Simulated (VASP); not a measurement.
# MoPt3 (Pm-3m) in VASP: a series of runs

MoPt3 is run at these levels: r2SCAN; tasks: single point.

Everything below comes from runs of VASP 6.6.1. Logs are shortened: lines on timing, memory, paths and dates and some standing lists are left out, and cuts for length are marked.

### 1 The cell of the first run

Symmetry: Pm-3m, No. 221, cubic system. The conventional cell has a = 3.980 Å, b = 3.980 Å, c = 3.980 Å, α = 90.00°, β = 90.00°, γ = 90.00°. Within 3.7 Å of Mo (site symmetry m-3m) lie 12 Pt at 2.81 Å. Pt (site symmetry 4/mmm) has 4 Mo at 2.81 Å and 8 Pt at 2.81 Å within 3.7 Å.

### 2 Single point, r2SCAN, collinear spin

POSCAR

```
MoPt3
1.0
    3.9795210000      0.0000000000      0.0000000000
    0.0000000000      3.9795210000      0.0000000000
    0.0000000000      0.0000000000      3.9795210000
Mo Pt
1 3
Direct
    0.0000000000      0.0000000000      0.0000000000
    0.5000000000      0.5000000000      0.0000000000
    0.5000000000      0.0000000000      0.5000000000
    0.0000000000      0.5000000000      0.5000000000
```

INCAR.step1

```
ALGO = Normal
EDIFF = 1E-5
ENCUT = 550
GGA = PE
GGA_COMPAT = False
ISMEAR = -1
ISPIN = 2
LASPH = True
LCHARG = False
LMAXMIX = 4
LREAL = False
LWAVE = True
MAGMOM = 1.43 0 0 0
NBANDS = 34
NELM = 200
NUPDOWN = 1.43
PREC = Accurate
SIGMA = 0.05
```

INCAR.step2

```
ALGO = Normal
EDIFF = 1E-6
ENCUT = 550
GGA_COMPAT = False
ISIF = 2
ISMEAR = -1
ISPIN = 2
ISTART = 1
LASPH = True
LCHARG = False
LMAXMIX = 4
LMIXTAU = True
LORBIT = 11
LREAL = False
LWAVE = False
MAGMOM = 1.43 0 0 0
METAGGA = R2SCAN
NBANDS = 34
NELM = 200
NUPDOWN = 1.43
PREC = Accurate
SIGMA = 0.05
```

KPOINTS

```
k-points
0
Gamma
  9 9 9
```

Potentials or basis: VASP PAW PBE potentials, release 64 (Mo_sv, Pt).

Launch:

```console
$ cat potpaw_PBE.64/Mo_sv/POTCAR potpaw_PBE.64/Pt/POTCAR > POTCAR
$ cp INCAR.step1 INCAR
$ mpirun -np 1 vasp_std > vasp.out
$ cp INCAR.step2 INCAR
$ mpirun -np 1 vasp_std > vasp.out
```

OUTCAR:

```text
EDIFF = 1E-6
   ENCUT = 550
   ISIF = 2
   ISMEAR = -1
   ISPIN = 2
   ISTART = 1
   LASPH = True
   LORBIT = 11
   LREAL = False
   METAGGA = R2SCAN
   NELM = 200
   NUPDOWN = 1.43
   PREC = Accurate

 ion  position               nearest neighbor table
   1  0.000  0.000  0.000-   2 2.81   3 2.81   4 2.81   3 2.81   4 2.81   2 2.81   4 2.81   4 2.81
                             2 2.81   3 2.81   3 2.81   2 2.81
   2  0.500  0.500  0.000-   1 2.81   3 2.81   4 2.81   3 2.81   4 2.81   1 2.81   3 2.81   3 2.81
                             1 2.81   4 2.81   4 2.81   1 2.81
   3  0.500  0.000  0.500-   1 2.81   2 2.81   4 2.81   1 2.81   2 2.81   2 2.81   4 2.81   2 2.81
                             1 2.81   4 2.81   1 2.81   4 2.81
   4  0.000  0.500  0.500-   1 2.81   2 2.81   3 2.81   1 2.81   2 2.81   1 2.81   3 2.81   1 2.81
                             2 2.81   3 2.81   2 2.81   3 2.81

  LATTYP: Found a simple cubic cell.
 ALAT       =     3.9795210000

  Lattice vectors:

 A1 = (   3.9795210000,   0.0000000000,   0.0000000000)
 A2 = (   0.0000000000,   3.9795210000,   0.0000000000)
 A3 = (   0.0000000000,   0.0000000000,   3.9795210000)

Analysis of symmetry for initial positions (statically):
=====================================================================
 Subroutine PRICEL returns:
 Original cell was already a primitive cell.

 Routine SETGRP: Setting up the symmetry group for a
 simple cubic supercell.

 Subroutine GETGRP returns: Found 48 space group operations
 (whereof 48 operations were pure point group operations)
 out of a pool of 48 trial point group operations.

The static configuration has the point symmetry O_h .

Analysis of symmetry for dynamics (positions and initial velocities):
=====================================================================
 Subroutine PRICEL returns:
 Original cell was already a primitive cell.

 Routine SETGRP: Setting up the symmetry group for a
 simple cubic supercell.

 Subroutine GETGRP returns: Found 48 space group operations
 (whereof 48 operations were pure point group operations)
 out of a pool of 48 trial point group operations.

The dynamic configuration has the point symmetry O_h .

Analysis of structural, dynamic, and magnetic symmetry:
=====================================================================
 Subroutine PRICEL returns:
 Original cell was already a primitive cell.

 Routine SETGRP: Setting up the symmetry group for a
 simple cubic supercell.

 Subroutine GETGRP returns: Found 48 space group operations
 (whereof 48 operations were pure point group operations)
 out of a pool of 48 trial point group operations.

The overall configuration has the point symmetry O_h .

 Subroutine INISYM returns: Found 48 space group operations
 (whereof 48 operations are pure point group operations),
 and found     1 'primitive' translations

----------------------------------------------------------------------------------------

                                     Primitive cell

  volume of cell :      63.0220

  direct lattice vectors                    reciprocal lattice vectors
     3.979521000  0.000000000  0.000000000     0.251286524  0.000000000  0.000000000
     0.000000000  3.979521000  0.000000000     0.000000000  0.251286524  0.000000000
     0.000000000  0.000000000  3.979521000     0.000000000  0.000000000  0.251286524

  length of vectors
     3.979521000  3.979521000  3.979521000     0.251286524  0.251286524  0.251286524

  position of ions in fractional coordinates (direct lattice)
     0.000000000  0.000000000  0.000000000
     0.500000000  0.500000000  0.000000000
     0.500000000  0.000000000  0.500000000
     0.000000000  0.500000000  0.500000000

  ion indices of the primitive-cell ions
   primitive index   ion index
                 1           1
                 2           2
                 3           3
                 4           4

----------------------------------------------------------------------------------------

 KPOINTS: k-points

Automatic generation of k-mesh.
 Grid dimensions read from file:
 generate k-points for:    9    9    9

 Generating k-lattice:

  Cartesian coordinates                     Fractional coordinates (reciprocal lattice)
     0.027920725  0.000000000  0.000000000     0.111111111  0.000000000  0.000000000
     0.000000000  0.027920725  0.000000000     0.000000000  0.111111111  0.000000000
     0.000000000  0.000000000  0.027920725     0.000000000  0.000000000  0.111111111

  Length of vectors
     0.027920725  0.027920725  0.027920725

  Shift w.r.t. Gamma in fractional coordinates (k-lattice)
     0.000000000  0.000000000  0.000000000

 Subroutine IBZKPT returns following result:
 ===========================================

 Found     35 irreducible k-points:

 Following reciprocal coordinates:
            Coordinates               Weight
  0.000000  0.000000  0.000000      1.000000
  0.111111  0.000000  0.000000      6.000000
[... 66 lines left out ...]
  ---------------------------------------------------
  ext. energy  EPLUGINS =         0.00000000
  ---------------------------------------------------
  free energy    TOTEN  =      -181.17062837 eV

  energy without entropy =     -181.13089428  energy(sigma->0) =     -181.15076133

 E-fermi :  11.5092     XC(G=0): -14.3985

 val. band max:       11.4872346124   @ k =   0.4444   0.4444   0.0000
 cond. band min:      11.1985569760   @ k =   0.0000   0.0000   0.0000
 fundamental gap:     -0.2886776364
 Fermi energy:        11.1955731567

 spin component 1

 k-point     1 :       0.0000    0.0000    0.0000
  band No.  band energies     occupation
      1     -52.8071      1.00000
      2     -26.2044      1.00000
      3     -26.2044      1.00000
      4     -26.2044      1.00000
      5       1.1614      1.00000
      6       3.9087      1.00000
[... 26 lines left out ...]
     33      22.0367      0.00000
     34      23.0421      0.00000

 k-point     2 :       0.1111    0.0000    0.0000
  band No.  band energies     occupation
      1     -52.8069      1.00000
      2     -26.2081      1.00000
      3     -26.2050      1.00000
      4     -26.2050      1.00000
      5       1.3293      1.00000
      6       3.9953      1.00000
[... 26 lines left out ...]
     33      22.5001      0.00000
     34      23.0078      0.00000
[... 775 lines left out ...]
     33      24.9941      0.00000
     34      25.2063      0.00000

 k-point    24 :       0.4444    0.3333    0.1111
  band No.  band energies     occupation
      1     -52.8050      1.00000
      2     -26.2282      1.00000
      3     -26.2226      1.00000
      4     -26.2127      1.00000
      5       4.2195      1.00000
      6       4.8759      1.00000
[... 26 lines left out ...]
     33      24.1303      0.00000
     34      24.8622      0.00000

 [... further k-points ...]

 spin component 2

 k-point     1 :       0.0000    0.0000    0.0000
  band No.  band energies     occupation
      1     -51.6914      1.00000
      2     -24.9521      1.00000
      3     -24.9521      1.00000
      4     -24.9521      1.00000
      5       1.2000      1.00000
      6       4.1991      1.00000
[... 26 lines left out ...]
     33      22.0919      0.00000
     34      23.6046      0.00000

 k-point     2 :       0.1111    0.0000    0.0000
  band No.  band energies     occupation
      1     -51.6912      1.00000
      2     -24.9560      1.00000
      3     -24.9527      1.00000
      4     -24.9527      1.00000
      5       1.3674      1.00000
      6       4.2933      1.00000
[... 26 lines left out ...]
     33      22.6965      0.00000
     34      23.4556      0.00000
[... 775 lines left out ...]
     33      25.3284      0.00000
     34      25.3524      0.00000

 k-point    24 :       0.4444    0.3333    0.1111
  band No.  band energies     occupation
      1     -51.6892      1.00000
      2     -24.9770      1.00000
      3     -24.9711      1.00000
      4     -24.9609      1.00000
      5       4.2449      1.00000
      6       4.9505      1.00000
[... 26 lines left out ...]
     33      24.4557      0.00000
     34      25.1569      0.00000

 [... further k-points ...]

------------------------ aborting loop because EDIFF is reached ----------------------------------------

  FORCE on cell =-STRESS in cart. coord.  units (eV):
  Direction    XX          YY          ZZ          XY          YZ          ZX
  --------------------------------------------------------------------------------------
  -------------------------------------------------------------------------------------
  Total       -2.3892787     -2.3892787     -2.3892787     -0.0000000     -0.0000000      0.0000000
  in kB      -60.7414262    -60.7414262    -60.7414262     -0.0000000     -0.0000000      0.0000000
  external PRESSURE =     -60.7414262 kB  Pullay stress =       0.0000000 kB

 VOLUME and BASIS-vectors are now :
 -----------------------------------------------------------------------------
  energy-cutoff  :      550.00
  volume of cell :       63.02
      direct lattice vectors                 reciprocal lattice vectors
     3.979521000  0.000000000  0.000000000     0.251286524  0.000000000  0.000000000
     0.000000000  3.979521000  0.000000000     0.000000000  0.251286524  0.000000000
     0.000000000  0.000000000  3.979521000     0.000000000  0.000000000  0.251286524

 POSITION                                       TOTAL-FORCE (eV/Angst)
 -----------------------------------------------------------------------------------
      0.00000      0.00000      0.00000         0.000000      0.000000      0.000000
      1.98976      1.98976      0.00000         0.000000      0.000000      0.000000
      1.98976      0.00000      1.98976         0.000000      0.000000      0.000000
      0.00000      1.98976      1.98976         0.000000      0.000000      0.000000
 -----------------------------------------------------------------------------------
    total drift:                                0.000000      0.000000     -0.000000

  FREE ENERGIE OF THE ION-ELECTRON SYSTEM (eV)
  ---------------------------------------------------
  free  energy   TOTEN  =      -181.1706283718 eV

  energy  without entropy=     -181.1308942828  energy(sigma->0) =     -181.15076133

 total charge

# of ion       s       p       d       tot
------------------------------------------
    1        2.291   6.146   3.710  12.147
    2        0.668   0.623   8.031   9.323
    3        0.668   0.623   8.031   9.323
    4        0.668   0.623   8.031   9.323
--------------------------------------------------
tot          4.295   8.016  27.803  40.115

 magnetization (x)

# of ion       s       p       d       tot
------------------------------------------
    1        0.021   0.016   1.268   1.304
    2       -0.008  -0.004   0.018   0.006
    3       -0.008  -0.004   0.018   0.006
    4       -0.008  -0.004   0.018   0.006
--------------------------------------------------
tot         -0.003   0.005   1.321   1.323
```

Run time: 3.4 min. Hardware: 1 thread of Intel Xeon 6975P-C (Granite Rapids), shared host; peak memory 0.27 GiB.

Results:

```
Free energy                                           : -181.1706 eV
Pressure                                              : -6.1 GPa
Net moment                                            : 1.43 μB per cell
Site moments                                          : Mo +1.30; Pt +0.01 μB
Valence electrons inside the program's atomic spheres : Mo 12.15; Pt 9.32
```

Caveat: the cell stands under tension; the PAW data sets were made with another functional, which shifts forces and pressure a little; spin-orbit coupling is left out, which moves the levels of the heavy elements; the total moment is fixed, so each spin has its own Fermi level.

### 3 Single point, r2SCAN, collinear spin

POSCAR is that of step 2.

INCAR.step1

```
SYSTEM = MoPt3
ALGO = Normal
EDIFF = 1E-5
ENCUT = 550
GGA = PE
GGA_COMPAT = .FALSE.
ISMEAR = -1
ISPIN = 2
LASPH = .TRUE.
LCHARG = .FALSE.
LMAXMIX = 4
LREAL = .FALSE.
LWAVE = .TRUE.
MAGMOM = 1.92 0 0 0
NBANDS = 34
NELM = 200
NUPDOWN = 1.92
PREC = Accurate
SIGMA = 0.05
```

INCAR.step2

```
SYSTEM = MoPt3
ALGO = Normal
EDIFF = 1E-6
ENCUT = 550
GGA_COMPAT = .FALSE.
ISIF = 2
ISMEAR = -1
ISPIN = 2
ISTART = 1
LASPH = .TRUE.
LCHARG = .FALSE.
LMAXMIX = 4
LMIXTAU = .TRUE.
LORBIT = 11
LREAL = .FALSE.
LWAVE = .FALSE.
MAGMOM = 1.92 0 0 0
METAGGA = R2SCAN
NBANDS = 34
NELM = 200
NUPDOWN = 1.92
PREC = Accurate
SIGMA = 0.05
```

KPOINTS

```
k-points
0
G
  9 9 9
  0 0 0
```

Potentials or basis: VASP PAW PBE potentials, release 64 (Mo_sv, Pt).

Launch:

```console
$ cat potpaw_PBE.64/Mo_sv/POTCAR potpaw_PBE.64/Pt/POTCAR > POTCAR
$ cp INCAR.step1 INCAR
$ mpirun -np 1 vasp_std > vasp.out
$ cp INCAR.step2 INCAR
$ mpirun -np 1 vasp_std > vasp.out
```

It took 3.5 min on 1 thread of Intel Xeon 6975P-C (Granite Rapids), shared host; peak memory 0.27 GiB.

Results (log left out):

```
Free energy                                           : -181.2415 eV
Pressure                                              : -5.3 GPa
Net moment                                            : 1.92 μB per cell
Site moments                                          : Mo +1.64; Pt +0.05 μB
Valence electrons inside the program's atomic spheres : Mo 12.14; Pt 9.33
```

Caveat: the cell stands under tension; the PAW data sets were made with another functional, which shifts forces and pressure a little; spin-orbit coupling is left out, which moves the levels of the heavy elements; the total moment is fixed, so each spin has its own Fermi level.

### 4 Single point, r2SCAN, collinear spin

POSCAR is that of step 3.

INCAR.step1

```
SYSTEM = MoPt3
ALGO = Normal
EDIFF = 1E-5
ENCUT = 550
GGA = PE
GGA_COMPAT = .False.
ISMEAR = -1
ISPIN = 2
LASPH = .True.
LCHARG = .False.
LMAXMIX = 4
LREAL = .False.
LWAVE = .True.
MAGMOM = 3.2 0 0 0
NBANDS = 34
NELM = 200
NUPDOWN = 3.2
PREC = Accurate
SIGMA = 0.05
```

INCAR.step2

```
SYSTEM = MoPt3
ALGO = Normal
EDIFF = 1E-6
ENCUT = 550
GGA_COMPAT = .False.
ISIF = 2
ISMEAR = -1
ISPIN = 2
ISTART = 1
LASPH = .True.
LCHARG = .False.
LMAXMIX = 4
LMIXTAU = .True.
LORBIT = 11
LREAL = .False.
LWAVE = .False.
MAGMOM = 3.2 0 0 0
METAGGA = R2SCAN
NBANDS = 34
NELM = 200
NUPDOWN = 3.2
PREC = Accurate
SIGMA = 0.05
```

KPOINTS

```
k-points
0
Gamma
  9 9 9
  0 0 0
```

Launch:

```console
$ cat potpaw_PBE.64/Mo_sv/POTCAR potpaw_PBE.64/Pt/POTCAR > POTCAR
$ cp INCAR.step1 INCAR
$ mpirun -np 1 vasp_std > vasp.out
$ cp INCAR.step2 INCAR
$ mpirun -np 1 vasp_std > vasp.out
```

Wall time 6.9 min (1 thread of Intel Xeon Platinum 8488C (Sapphire Rapids), shared host); peak memory 0.27 GiB.

The run converged. Its results:

```
Free energy                                           : -181.0189 eV
Pressure                                              : -3.4 GPa
Net moment                                            : 3.20 μB per cell
Site moments                                          : Mo +2.03; Pt +0.34 μB
Valence electrons inside the program's atomic spheres : Mo 12.18; Pt 9.31
```

Caveat: the cell stands under tension; the PAW data sets were made with another functional, which shifts forces and pressure a little; spin-orbit coupling is left out, which moves the levels of the heavy elements; the total moment is fixed, so each spin has its own Fermi level.

### 5 Single point, r2SCAN, collinear spin

POSCAR is that of step 4.

INCAR.step1

```
  PREC = Accurate
  ENCUT = 550
  ISMEAR = -1
  SIGMA = 0.05
  LREAL = False
  LASPH = True
  NELM = 200
  ISPIN = 2
  MAGMOM = 2.35 0 0 0
  NUPDOWN = 2.35
  LMAXMIX = 4
  NBANDS = 34
  GGA = PE
  ALGO = Normal
  EDIFF = 1E-5
  LWAVE = True
  LCHARG = False
  GGA_COMPAT = False
```

INCAR.step2

```
  PREC = Accurate
  ENCUT = 550
  EDIFF = 1E-6
  ISMEAR = -1
  SIGMA = 0.05
  LREAL = False
  LASPH = True
  NELM = 200
  ALGO = Normal
  ISIF = 2
  LWAVE = False
  LCHARG = False
  ISPIN = 2
  MAGMOM = 2.35 0 0 0
  LORBIT = 11
  NUPDOWN = 2.35
  LMAXMIX = 4
  METAGGA = R2SCAN
  LMIXTAU = True
  NBANDS = 34
  ISTART = 1
  GGA_COMPAT = False
```

KPOINTS

```
regular mesh
0
Gamma
  9 9 9
```

Launch:

```console
$ cat potpaw_PBE.64/Mo_sv/POTCAR potpaw_PBE.64/Pt/POTCAR > POTCAR
$ cp INCAR.step1 INCAR
$ mpirun -np 1 vasp_std > vasp.out
$ cp INCAR.step2 INCAR
$ mpirun -np 1 vasp_std > vasp.out
```

It took 13 min on 1 thread of Intel Xeon 8259CL, shared host; peak memory 0.28 GiB.

The run converged. Its results:

```yaml
Free_energy: -181.2382 eV
Pressure: -4.8 GPa
Net_moment: 2.35 μB per cell
Site_moments: Mo +1.80; Pt +0.13 μB
Valence_electrons_inside_the_program's_atomic_spheres: Mo 12.15; Pt 9.32
```

Caveat: the cell stands under tension; the PAW data sets were made with another functional, which shifts forces and pressure a little; spin-orbit coupling is left out, which moves the levels of the heavy elements; the total moment is fixed, so each spin has its own Fermi level.

### 6 Single point, r2SCAN, collinear spin

POSCAR is that of step 5.

INCAR.step1

```
SYSTEM = MoPt3
  PREC = Accurate
  ENCUT = 550
  ISMEAR = -1
  SIGMA = 0.05
  LREAL = .FALSE.
  LASPH = .TRUE.
  NELM = 200
  ISPIN = 2
  MAGMOM = 2.67 0 0 0
  NUPDOWN = 2.67
  LMAXMIX = 4
  NBANDS = 34
  GGA = PE
  ALGO = Normal
  EDIFF = 1E-5
  LWAVE = .TRUE.
  LCHARG = .FALSE.
  GGA_COMPAT = .FALSE.
```

INCAR.step2

```
SYSTEM = MoPt3
  PREC = Accurate
  ENCUT = 550
  EDIFF = 1E-6
  ISMEAR = -1
  SIGMA = 0.05
  LREAL = .FALSE.
  LASPH = .TRUE.
  NELM = 200
  ALGO = Normal
  ISIF = 2
  LWAVE = .FALSE.
  LCHARG = .FALSE.
  ISPIN = 2
  MAGMOM = 2.67 0 0 0
  LORBIT = 11
  NUPDOWN = 2.67
  LMAXMIX = 4
  METAGGA = R2SCAN
  LMIXTAU = .TRUE.
  NBANDS = 34
  ISTART = 1
  GGA_COMPAT = .FALSE.
```

KPOINTS

```
Automatic mesh
0
G
  9 9 9
  0 0 0
```

Potentials or basis: VASP PAW PBE potentials, release 64 (Mo_sv, Pt).

Launch:

```console
$ cat potpaw_PBE.64/Mo_sv/POTCAR potpaw_PBE.64/Pt/POTCAR > POTCAR
$ cp INCAR.step1 INCAR
$ mpirun -np 1 vasp_std > vasp.out
$ cp INCAR.step2 INCAR
$ mpirun -np 1 vasp_std > vasp.out
```

Run time: 11 min. Hardware: 1 thread of Intel Xeon 8259CL, shared host; peak memory 0.28 GiB.

It converged, with:

* Free energy: -181.1812 eV
* Pressure: -4.4 GPa
* Net moment: 2.67 μB per cell
* Site moments: Mo +1.89; Pt +0.21 μB
* Valence electrons inside the program's atomic spheres: Mo 12.16; Pt 9.32

Caveat: the cell stands under tension; the PAW data sets were made with another functional, which shifts forces and pressure a little; spin-orbit coupling is left out, which moves the levels of the heavy elements; the total moment is fixed, so each spin has its own Fermi level.

### 7 The runs side by side

| fixed moment (μB) | pressure (GPa) | moment (μB) |
| --- | --- | --- |
| 1.43 | -6.1 | 1.43 |
| 1.92 | -5.3 | 1.92 |
| 3.2 | -3.4 | 3.20 |
| 2.35 | -4.8 | 2.35 |
| 2.67 | -4.4 | 2.67 |

Alike in all rows: task single point; level r2SCAN; potentials or basis VASP PAW PBE potentials, release 64 (Mo_sv, Pt); spin collinear; cell as given; k mesh 9 × 9 × 9; cutoff (eV) 550; smearing fermi-dirac 0.05 eV.

Caveats: the cell stands under tension; the PAW data sets were made with another functional, which shifts forces and pressure a little; spin-orbit coupling is left out, which moves the levels of the heavy elements; the total moment is fixed, so each spin has its own Fermi level.

Absolute energies hang on the potentials; compare differences alone.
